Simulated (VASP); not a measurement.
# Li2Pt (P6/mmm) in VASP: single point with PBEsol

Aim: the single point of Li2Pt with PBEsol.

All numbers are computed with VASP 6.6.1; they aren't measurements. Logs are shortened: lines on timing, memory, paths and dates and some standing lists are left out, and cuts for length are marked.

## (1) The cell of the first run

The structure is hexagonal, space group P6/mmm (No. 191). The conventional cell has a = 4.186 Å, b = 4.186 Å, c = 2.661 Å, α = 90.00°, β = 90.00°, γ = 120.00°. Li (site symmetry -6m2) has 5 Li at 2.42 to 2.66 Å and 6 Pt at 2.76 Å within 3.2 Å. Within 3.5 Å of Pt (site symmetry 6/mmm) lie 2 Pt at 2.66 Å and 12 Li at 2.76 Å.

## (2) Single point, PBEsol

POSCAR

```
Li2Pt
1.0
    4.1860000000      0.0000000000      0.0000000000
   -2.0930000000      3.6251823402      0.0000000000
    0.0000000000      0.0000000000      2.6610000000
Li Pt
2 1
Direct
    0.3333333333      0.6666666667      0.5000000000
    0.6666666667      0.3333333333      0.5000000000
    0.0000000000      0.0000000000      0.0000000000
```

INCAR.step1

```
SYSTEM = Li2Pt
ALGO = Normal
EDIFF = 1E-6
ENCUT = 650
GGA = PS
GGA_COMPAT = .False.
ISIF = 2
ISMEAR = -1
LASPH = .True.
LCHARG = .True.
LMAXMIX = 4
LORBIT = 11
LREAL = .False.
LWAVE = .False.
NBANDS = 15
NEDOS = 2001
NELM = 120
PREC = Accurate
SIGMA = 0.1
```

KPOINTS.step1

```
k-points
0
Gamma
  6 6 9
  0 0 0
```

INCAR.step2

```
SYSTEM = Li2Pt
ALGO = Normal
EDIFF = 1E-6
ENCUT = 650
GGA = PS
GGA_COMPAT = .False.
ICHARG = 11
ISIF = 2
ISMEAR = -5
LASPH = .True.
LCHARG = .False.
LMAXMIX = 4
LORBIT = 11
LREAL = .False.
LWAVE = .False.
NEDOS = 1001
NELM = 120
PREC = Accurate
SIGMA = 0.1
```

KPOINTS.step2

```
k-points
0
Gamma
  9 9 14
  0 0 0
```

Potentials or basis: VASP PAW PBE potentials, release 64 (Li_sv, Pt).

On the command line:

```
> cat potpaw_PBE.64/Li_sv/POTCAR potpaw_PBE.64/Pt/POTCAR > POTCAR
> cp INCAR.step1 INCAR
> cp KPOINTS.step1 KPOINTS
> mpirun -np 1 vasp_std > vasp.out
> cp INCAR.step2 INCAR
> cp KPOINTS.step2 KPOINTS
> mpirun -np 1 vasp_std > vasp.out
```

OUTCAR:

```text
SYSTEM = Li2Pt
   EDIFF = 1E-6
   ENCUT = 650
   GGA = PS
   ICHARG = 11
   ISIF = 2
   ISMEAR = -5
   LASPH = .True.
   LORBIT = 11
   LREAL = .False.
   NELM = 120
   PREC = Accurate

 ion  position               nearest neighbor table
   1  0.333  0.667  0.500-   2 2.42   2 2.42   2 2.42   3 2.76   3 2.76   3 2.76   3 2.76   3 2.76
                             3 2.76
   2  0.667  0.333  0.500-   1 2.42   1 2.42   1 2.42   3 2.76   3 2.76   3 2.76   3 2.76   3 2.76
                             3 2.76
   3  0.000  0.000  0.000-   1 2.76   2 2.76   1 2.76   2 2.76   1 2.76   1 2.76   2 2.76   2 2.76
                             2 2.76   2 2.76   1 2.76   1 2.76

  LATTYP: Found a hexagonal cell.
 ALAT       =     4.1860000000
 C/A-ratio  =     0.6356903966

  Lattice vectors:

 A1 = (   4.1860000000,   0.0000000000,   0.0000000000)
 A2 = (  -2.0930000000,   3.6251823402,   0.0000000000)
 A3 = (   0.0000000000,   0.0000000000,   2.6610000000)

Analysis of symmetry for initial positions (statically):
=====================================================================
 Subroutine PRICEL returns:
 Original cell was already a primitive cell.

 Routine SETGRP: Setting up the symmetry group for a
 hexagonal supercell.

 Subroutine GETGRP returns: Found 24 space group operations
 (whereof 24 operations were pure point group operations)
 out of a pool of 24 trial point group operations.

The static configuration has the point symmetry D_6h.

Analysis of symmetry for dynamics (positions and initial velocities):
=====================================================================
 Subroutine PRICEL returns:
 Original cell was already a primitive cell.

 Routine SETGRP: Setting up the symmetry group for a
 hexagonal supercell.

 Subroutine GETGRP returns: Found 24 space group operations
 (whereof 24 operations were pure point group operations)
 out of a pool of 24 trial point group operations.

The dynamic configuration has the point symmetry D_6h.

 Subroutine INISYM returns: Found 24 space group operations
 (whereof 24 operations are pure point group operations),
 and found     1 'primitive' translations

----------------------------------------------------------------------------------------

                                     Primitive cell

  volume of cell :      40.3807

  direct lattice vectors                    reciprocal lattice vectors
     4.186000000  0.000000000  0.000000000     0.238891543  0.137924097  0.000000000
[... 111 lines left out ...]
  volume/ion in A,a.u.               =      13.46        90.83
  Fermi-wavevector in a.u.,A,eV,Ry     =   1.202422  2.272248 19.671551  1.445818
  Thomas-Fermi vector in A             =   2.338204
   LORBIT       =     11    0 simple, 1 ext, 2 COOP (PROOUT), +10 PAW based schemes
   GGA     = PS    functional components
   LHFCALC =     F    Hartree Fock is set to
   AEXX    =    0.0000 exact exchange contribution
   IVDW    =     0    specifies the selected vdW correction
   LEPSILON=     F    determine dielectric tensor
   LRPA    =     F    only Hartree local field effects (RPA)
 non-spin polarized calculation
 Fermi weights with tetrahedron method with Bloechl corrections
  energy-cutoff  :      650.00
  volume of cell :       40.38
 maximum number of plane-waves:      1541
 NGX is ok and might be reduce to    36

 number of electron      15.9999999 magnetization

 Free energy of the ion-electron system (eV)
  ---------------------------------------------------
  ext. energy  EPLUGINS =         0.00000000
  ---------------------------------------------------
  free energy    TOTEN  =       -12.35178480 eV

  energy without entropy =      -12.35178480  energy(sigma->0) =      -12.35178480

 E-fermi :   5.0729     XC(G=0): -10.3012

 val. band max:        5.0546936150   @ k =   0.1111   0.1111   0.4286
 cond. band min:       4.9875797121   @ k =   0.3333   0.3333   0.0714
 fundamental gap:     -0.0671139029
 Fermi energy:         5.0729248154

 k-point     1 :       0.0000    0.0000    0.0000
  band No.  band energies     occupation
      1     -39.9355      2.00000
      2     -39.8228      2.00000
      3      -1.6268      2.00000
      4       0.6468      2.00000
      5       1.7814      2.00000
      6       1.7814      2.00000
      7       4.4101      2.00000
      8       4.4101      2.00000
      9       8.8985      0.00000
     10       8.8985      0.00000
     11      11.4931      0.00000
     12      11.4932      0.00000
[... 331 lines left out ...]
 k-point    24 :       0.3333    0.3333    0.0714
  band No.  band energies     occupation
      1     -39.8772      2.00000
      2     -39.8772      2.00000
      3      -0.6929      2.00000
      4       2.0917      2.00000
      5       2.1077      2.00000
      6       2.1077      2.00000
      7       3.7631      2.00000
      8       3.7631      2.00000
      9       4.9876      1.80464
     10       4.9876      0.42372
     11      13.4076      0.00000
     12      16.1897      0.00000

 [... further k-points ...]

------------------------ aborting loop because EDIFF is reached ----------------------------------------

  FORCE on cell =-STRESS in cart. coord.  units (eV):
  Direction    XX          YY          ZZ          XY          YZ          ZX
  --------------------------------------------------------------------------------------
  -------------------------------------------------------------------------------------
  Total        0.1746837      0.1746837     -1.0398571      0.0000000     -0.0000000      0.0000000
  in kB        6.9308918      6.9308918    -41.2582014      0.0000000     -0.0000000      0.0000000
  external PRESSURE =      -9.1321393 kB  Pullay stress =       0.0000000 kB

 VOLUME and BASIS-vectors are now :
 -----------------------------------------------------------------------------
  energy-cutoff  :      650.00
  volume of cell :       40.38
      direct lattice vectors                 reciprocal lattice vectors
     4.186000000  0.000000000  0.000000000     0.238891543  0.137924097  0.000000000
    -2.093000000  3.625182340  0.000000000     0.000000000  0.275848194  0.000000000
     0.000000000  0.000000000  2.661000000     0.000000000  0.000000000  0.375798572

 POSITION                                       TOTAL-FORCE (eV/Angst)
 -----------------------------------------------------------------------------------
     -0.00000      2.41679      1.33050         0.000000     -0.000000      0.000000
      2.09300      1.20839      1.33050         0.000000      0.000000      0.000000
      0.00000      0.00000      0.00000         0.000000      0.000000      0.000000
 -----------------------------------------------------------------------------------
    total drift:                               -0.000000      0.000000      0.000000

  FREE ENERGIE OF THE ION-ELECTRON SYSTEM (eV)
  ---------------------------------------------------
  free  energy   TOTEN  =       -12.3517848024 eV

  energy  without entropy=      -12.3517848024  energy(sigma->0) =      -12.35178480

 total charge

# of ion       s       p       d       tot
------------------------------------------
    1        2.037   0.074   0.000   2.111
    2        2.037   0.074   0.000   2.111
    3        0.772   0.361   8.164   9.297
--------------------------------------------------
tot          4.845   0.509   8.164  13.518
```

OUTCAR.step1:

```text
SYSTEM = Li2Pt
   EDIFF = 1E-6
   ENCUT = 650
   GGA = PS
   ISIF = 2
   ISMEAR = -1
   LASPH = .True.
[... 665 lines left out ...]
    total drift:                                0.000000      0.000000     -0.000000

  FREE ENERGIE OF THE ION-ELECTRON SYSTEM (eV)
  ---------------------------------------------------
  free  energy   TOTEN  =       -12.3591969738 eV

  energy  without entropy=      -12.3330690331  energy(sigma->0) =      -12.34613300

 total charge

# of ion       s       p       d       tot
------------------------------------------
    1        2.038   0.074   0.000   2.112
    2        2.038   0.074   0.000   2.112
    3        0.769   0.347   8.166   9.282
--------------------------------------------------
tot          4.845   0.495   8.166  13.506
```

Run time: 50 s. Hardware: 1 thread of Intel Xeon Platinum 8259CL at 2.50GHz (Skylake/Cascade Lake), shared host; peak memory 0.21 GiB.

What came out:

```yaml
Valence_electrons_inside_the_program's_atomic_spheres: Li 2.11; Pt 9.30
```

Caveat: the PAW data sets were made with another functional, which shifts forces and pressure a little; spin-orbit coupling is left out, which moves the levels of the heavy elements; tetrahedron occupations give inexact forces and stress in metals.
